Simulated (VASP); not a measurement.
# CoMo (P-6m2) in VASP: a series of runs, part 2 of 2

VASP 6.6.1. The steps go on from the part before.

### 3 Single point, r2SCAN, collinear spin, ferromagnetic start

File POSCAR:

```
CoMo
1.0
    2.6949280000      0.0000000000      0.0000000000
   -1.3474640000      2.3338761094      0.0000000000
    0.0000000000      0.0000000000      4.1836180000
Co Mo
1 1
Direct
    0.6666666667      0.3333333333      0.5000000000
    0.3333333333      0.6666666667      0.0000000000
```

File INCAR.step1:

```
PREC = Accurate ; ENCUT = 660
ISMEAR = 0 ; SIGMA = 0.3
LREAL = False ; LASPH = True
NELM = 200 ; ISPIN = 2
MAGMOM = 1.8 0 ; LMAXMIX = 4
NBANDS = 22 ; GGA = PE
ALGO = Normal ; EDIFF = 1E-5
LWAVE = True ; LCHARG = False
GGA_COMPAT = False
```

File INCAR.step2:

```
PREC = Accurate ; ENCUT = 660
EDIFF = 1E-6 ; ISMEAR = 0
SIGMA = 0.3 ; LREAL = False
LASPH = True ; NELM = 200
ALGO = Normal ; ISIF = 2
LWAVE = False ; LCHARG = False
ISPIN = 2 ; MAGMOM = 1.8 0
LORBIT = 11 ; LMAXMIX = 4
METAGGA = R2SCAN ; LMIXTAU = True
NBANDS = 22 ; ISTART = 1
GGA_COMPAT = False
```

File KPOINTS:

```
regular mesh
0
Gamma
  13 13 7
```

Potentials or basis: VASP PAW PBE potentials, release 64 (Co, Mo_sv).

Command:

```console
$ cat potpaw_PBE.64/Co/POTCAR potpaw_PBE.64/Mo_sv/POTCAR > POTCAR
$ cp INCAR.step1 INCAR
$ mpirun -np 1 vasp_std > vasp.out
$ cp INCAR.step2 INCAR
$ mpirun -np 1 vasp_std > vasp.out
```

OUTCAR:

```text
PREC = Accurate
   ENCUT = 660
   EDIFF = 1E-6
   ISMEAR = 0
   LREAL = False
   LASPH = True
   NELM = 200
   ISIF = 2
   ISPIN = 2
   LORBIT = 11
   METAGGA = R2SCAN
   ISTART = 1

 ion  position               nearest neighbor table
   1  0.667  0.333  0.500-   2 2.61   2 2.61   2 2.61   2 2.61   2 2.61   2 2.61
   2  0.333  0.667  0.000-   1 2.61   1 2.61   1 2.61   1 2.61   1 2.61   1 2.61

  LATTYP: Found a hexagonal cell.
 ALAT       =     2.6949280000
 C/A-ratio  =     1.5524043685

  Lattice vectors:

 A1 = (   2.6949280000,   0.0000000000,   0.0000000000)
 A2 = (  -1.3474640000,   2.3338761094,   0.0000000000)
 A3 = (   0.0000000000,   0.0000000000,   4.1836180000)

Analysis of symmetry for initial positions (statically):
=====================================================================
 Subroutine PRICEL returns:
 Original cell was already a primitive cell.

 Routine SETGRP: Setting up the symmetry group for a
 hexagonal supercell.

 Subroutine GETGRP returns: Found 12 space group operations
 (whereof 12 operations were pure point group operations)
 out of a pool of 24 trial point group operations.

The static configuration has the point symmetry D_3h.

Analysis of symmetry for dynamics (positions and initial velocities):
=====================================================================
 Subroutine PRICEL returns:
 Original cell was already a primitive cell.

 Routine SETGRP: Setting up the symmetry group for a
 hexagonal supercell.

 Subroutine GETGRP returns: Found 12 space group operations
 (whereof 12 operations were pure point group operations)
 out of a pool of 24 trial point group operations.

The dynamic configuration has the point symmetry D_3h.

Analysis of structural, dynamic, and magnetic symmetry:
=====================================================================
 Subroutine PRICEL returns:
 Original cell was already a primitive cell.

 Routine SETGRP: Setting up the symmetry group for a
 hexagonal supercell.

 Subroutine GETGRP returns: Found 12 space group operations
 (whereof 12 operations were pure point group operations)
 out of a pool of 24 trial point group operations.

The overall configuration has the point symmetry D_3h.

 Subroutine INISYM returns: Found 12 space group operations
 (whereof 12 operations are pure point group operations),
 and found     1 'primitive' translations

----------------------------------------------------------------------------------------

                                     Primitive cell

  volume of cell :      26.3134

  direct lattice vectors                    reciprocal lattice vectors
     2.694928000  0.000000000  0.000000000     0.371067427  0.214235879  0.000000000
    -1.347464000  2.333876109  0.000000000     0.000000000  0.428471758  0.000000000
     0.000000000  0.000000000  4.183618000     0.000000000  0.000000000  0.239027559

  length of vectors
     2.694928000  2.694928000  4.183618000     0.428471758  0.428471758  0.239027559

  position of ions in fractional coordinates (direct lattice)
     0.666666667  0.333333333  0.500000000
     0.333333333  0.666666667  0.000000000

  ion indices of the primitive-cell ions
   primitive index   ion index
                 1           1
                 2           2
[... 59 lines left out ...]
   ions per type =               1   1
   NGX,Y,Z   is equivalent  to a cutoff of  14.81, 14.81, 14.31 a.u.
   NGXF,Y,Z  is equivalent  to a cutoff of  29.61, 29.61, 28.61 a.u.
 SYSTEM =  unknown system
   PREC   = accura    normal or accurate (medium, high low for compatibility)
   ISTART =      1    job   : 0-new  1-cont  2-samecut
   ICHARG =      0    charge: 1-file 2-atom 10-const
   ISPIN  =      2    spin polarized calculation?
   LNONCOLLINEAR =      F non collinear calculations
   LSORBIT =      F    spin-orbit coupling
   LASPH  =      T    aspherical Exc in radial PAW
   ENCUT  =  660.0 eV  48.51 Ry    6.96 a.u.   5.65  5.65  8.76*2*pi/ulx,y,z
   NELM   =    200;   NELMIN=  2; NELMDL=  0     # of ELM steps
   EDIFF  = 0.1E-05   stopping-criterion for ELM
   LREAL  =      F    real-space projection
   EDIFFG = 0.1E-04   stopping-criterion for IOM
   NSW    =      0    number of steps for IOM
   IBRION =     -1    ionic relax: 0-MD 1-quasi-New 2-CG
   NFREE  =      0    steps in history (QN), initial steepest desc. (CG)
   ISIF   =      2    stress and relaxation
   ISYM   =      2    0-nonsym 1-usesym 2-fastsym
   POTIM  = 0.5000    time-step for ionic-motion
   TEBEG  =    0.0;   TEEND  =   0.0 temperature during run
   PSTRESS=    0.0 pullay stress
   NELECT =      23.0000    total number of electrons
   NUPDOWN=      -1.0000    fix difference up-down
   EMIN   =  10.00;   EMAX   =-10.00  energy-range for DOS
   EFERMI =   0.00;   METHOD = LEGACY
   ISMEAR =     0;   SIGMA  =   0.30  broadening in eV -4-tet -1-fermi 0-gaus
   EFERMI_NEDOS =   21; number of points for ismear=-14 and -15
   IALGO  =     38    algorithm
   IMIX   =      4    mixing-type and parameters
     AMIX     =   0.40;   BMIX     =  1.00
     AMIX_MAG =   1.60;   BMIX_MAG =  1.00
  volume/ion in A,a.u.               =      13.16        88.79
  Fermi-wavevector in a.u.,A,eV,Ry     =   1.565279  2.957949 33.335615  2.450099
  Thomas-Fermi vector in A             =   2.667779
   LORBIT       =     11    0 simple, 1 ext, 2 COOP (PROOUT), +10 PAW based schemes
   METAGGA = R2SCAN    functional components
   LHFCALC =     F    Hartree Fock is set to
   AEXX    =    0.0000 exact exchange contribution
   IVDW    =     0    specifies the selected vdW correction
   LEPSILON=     F    determine dielectric tensor
   LRPA    =     F    only Hartree local field effects (RPA)
 spin polarized calculation
 Gauss-broadening in eV      SIGMA  =   0.30
  energy-cutoff  :      660.00
  volume of cell :       26.31
 maximum number of plane-waves:      1031
 NGX is ok and might be reduce to    24
   NGX = 11   NGY = 11   NGZ = 17

 number of electron      23.0000001 magnetization       1.0072862

 Free energy of the ion-electron system (eV)
  ---------------------------------------------------
  ext. energy  EPLUGINS =         0.00000000
  ---------------------------------------------------
  free energy    TOTEN  =       -38.63029358 eV

  energy without entropy =      -38.53027527  energy(sigma->0) =      -38.58028443

 E-fermi :  11.4699     XC(G=0): -14.6385

 val. band max:       11.4681061644   @ k =   0.4615   0.0000   0.1429
 cond. band min:      11.4752662891   @ k =   0.3077   0.1538   0.4286
 fundamental gap:      0.0071601248
 Fermi energy:        11.4698570678

 spin component 1

 k-point     1 :       0.0000    0.0000    0.0000
  band No.  band energies     occupation
      1     -51.3372      1.00000
      2     -24.7151      1.00000
      3     -23.7918      1.00000
      4     -23.7918      1.00000
      5       3.3346      1.00000
      6       6.1912      1.00000
[... 589 lines left out ...]
     21      30.7454      0.00000
     22      32.9624      0.00000

 [... further k-points ...]

 spin component 2

 k-point     1 :       0.0000    0.0000    0.0000
  band No.  band energies     occupation
      1     -51.4002      1.00000
      2     -24.8372      1.00000
      3     -23.8350      1.00000
      4     -23.8350      1.00000
      5       3.1069      1.00000
      6       6.4622      1.00000
[... 589 lines left out ...]
     21      30.7846      0.00000
     22      32.8850      0.00000

 [... further k-points ...]
[... 5 lines left out ...]
  --------------------------------------------------------------------------------------
  -------------------------------------------------------------------------------------
  Total       -0.2021930     -0.2021930      0.7088332      0.0000000     -0.0000000     -0.0000000
  in kB      -12.3111808    -12.3111808     43.1596208      0.0000000     -0.0000000     -0.0000000
  external PRESSURE =       6.1790864 kB  Pullay stress =       0.0000000 kB

 VOLUME and BASIS-vectors are now :
 -----------------------------------------------------------------------------
  energy-cutoff  :      660.00
  volume of cell :       26.31
      direct lattice vectors                 reciprocal lattice vectors
     2.694928000  0.000000000  0.000000000     0.371067427  0.214235879  0.000000000
    -1.347464000  2.333876109  0.000000000     0.000000000  0.428471758  0.000000000
     0.000000000  0.000000000  4.183618000     0.000000000  0.000000000  0.239027559

 POSITION                                       TOTAL-FORCE (eV/Angst)
 -----------------------------------------------------------------------------------
      1.34746      0.77796      2.09181         0.000000     -0.000000      0.000000
     -0.00000      1.55592      0.00000        -0.000000      0.000000      0.000000
 -----------------------------------------------------------------------------------
    total drift:                                0.000000     -0.000000     -0.000000

  FREE ENERGIE OF THE ION-ELECTRON SYSTEM (eV)
  ---------------------------------------------------
  free  energy   TOTEN  =       -38.6302935813 eV

  energy  without entropy=      -38.5302752739  energy(sigma->0) =      -38.58028443

 total charge

# of ion       s       p       d       tot
------------------------------------------
    1        0.498   0.533   7.268   8.300
    2        2.403   6.202   3.983  12.588
--------------------------------------------------
tot          2.901   6.735  11.252  20.888

 magnetization (x)

# of ion       s       p       d       tot
------------------------------------------
    1       -0.002  -0.020   1.197   1.175
    2       -0.006  -0.016  -0.070  -0.092
--------------------------------------------------
tot         -0.008  -0.036   1.128   1.083
```

Run time: 6.6 min. Hardware: 1 thread of Intel Xeon Platinum 8259CL at 2.50GHz (Skylake/Cascade Lake), shared host; peak memory 0.26 GiB.

What came out:

- Free energy: -38.6303 eV
- Pressure: 0.6 GPa
- Band gap on the k mesh: zero (filled and empty bands overlap)
- Net moment: 1.01 μB per cell
- Site moments: Co +1.18; Mo -0.09 μB
- Valence electrons inside the program's atomic spheres: Co 8.30; Mo 12.59

Stress tensor (GPa, compression positive):
```
-1.23  0.00  0.00
 0.00 -1.23  0.00
 0.00  0.00  4.32
```

Caveat: the stress differs along the axes, from -1 to 4 GPa; so wide a smearing shifts energies and pressures; the PAW data sets were made with another functional, which shifts forces and pressure a little.

### 4 Single point, r2SCAN, collinear spin, ferromagnetic start

POSCAR is that of step 3.

File INCAR.step1:

```
ALGO = Normal ; EDIFF = 1E-5
ENCUT = 660 ; GGA = PE
GGA_COMPAT = False ; ISMEAR = 0
ISPIN = 2 ; LASPH = True
LCHARG = False ; LMAXMIX = 4
LREAL = False ; LWAVE = True
MAGMOM = 1.8 0 ; NBANDS = 22
NELM = 200 ; PREC = Accurate
SIGMA = 0.2
```

File INCAR.step2:

```
ALGO = Normal ; EDIFF = 1E-6
ENCUT = 660 ; GGA_COMPAT = False
ISIF = 2 ; ISMEAR = 0
ISPIN = 2 ; ISTART = 1
LASPH = True ; LCHARG = False
LMAXMIX = 4 ; LMIXTAU = True
LORBIT = 11 ; LREAL = False
LWAVE = False ; MAGMOM = 1.8 0
METAGGA = R2SCAN ; NBANDS = 22
NELM = 200 ; PREC = Accurate
SIGMA = 0.2
```

File KPOINTS:

```
k-points
0
Gamma
  13 13 7
```

Command:

```console
$ cat potpaw_PBE.64/Co/POTCAR potpaw_PBE.64/Mo_sv/POTCAR > POTCAR
$ cp INCAR.step1 INCAR
$ mpirun -np 1 vasp_std > vasp.out
$ cp INCAR.step2 INCAR
$ mpirun -np 1 vasp_std > vasp.out
```

Wall time 6.1 min (1 thread of Intel Xeon Platinum 8259CL at 2.50GHz (Skylake/Cascade Lake), shared host); peak memory 0.26 GiB.

Results (log left out):

```yaml
Free_energy: -38.6022 eV
Pressure: 0.4 GPa
Band_gap_on_the_k_mesh: zero (filled and empty bands overlap)
Net_moment: 0.99 μB per cell
Site_moments: Co +1.16; Mo -0.10 μB
Valence_electrons_inside_the_program's_atomic_spheres: Co 8.30; Mo 12.59
```

Stress tensor (GPa, compression positive):
```
-1.62  0.00  0.00
 0.00 -1.62  0.00
 0.00  0.00  4.37
```

Levels at points of the mesh, in eV from the Fermi level:
Spin up:
```csv
k point,band 9,band 10,band 11,band 12,band 13,band 14,band 15,band 16
"(0.00, 0.00, 0.00)",-1.99,-1.75,-1.75,-0.57,-0.57,1.40,3.01,3.01
```
Spin down:
| k point | band 8 | band 9 | band 10 | band 11 | band 12 | band 13 | band 14 | band 15 |
| --- | --- | --- | --- | --- | --- | --- | --- | --- |
| (0.00, 0.00, 0.00) | -0.96 | -0.69 | -0.69 | -0.64 | -0.35 | -0.35 | 1.20 | 3.00 |

Caveat: the stress differs along the axes, from -2 to 4 GPa; the PAW data sets were made with another functional, which shifts forces and pressure a little.

The gap in the log of VASP goes by the Fermi energy; the results here count the filled bands.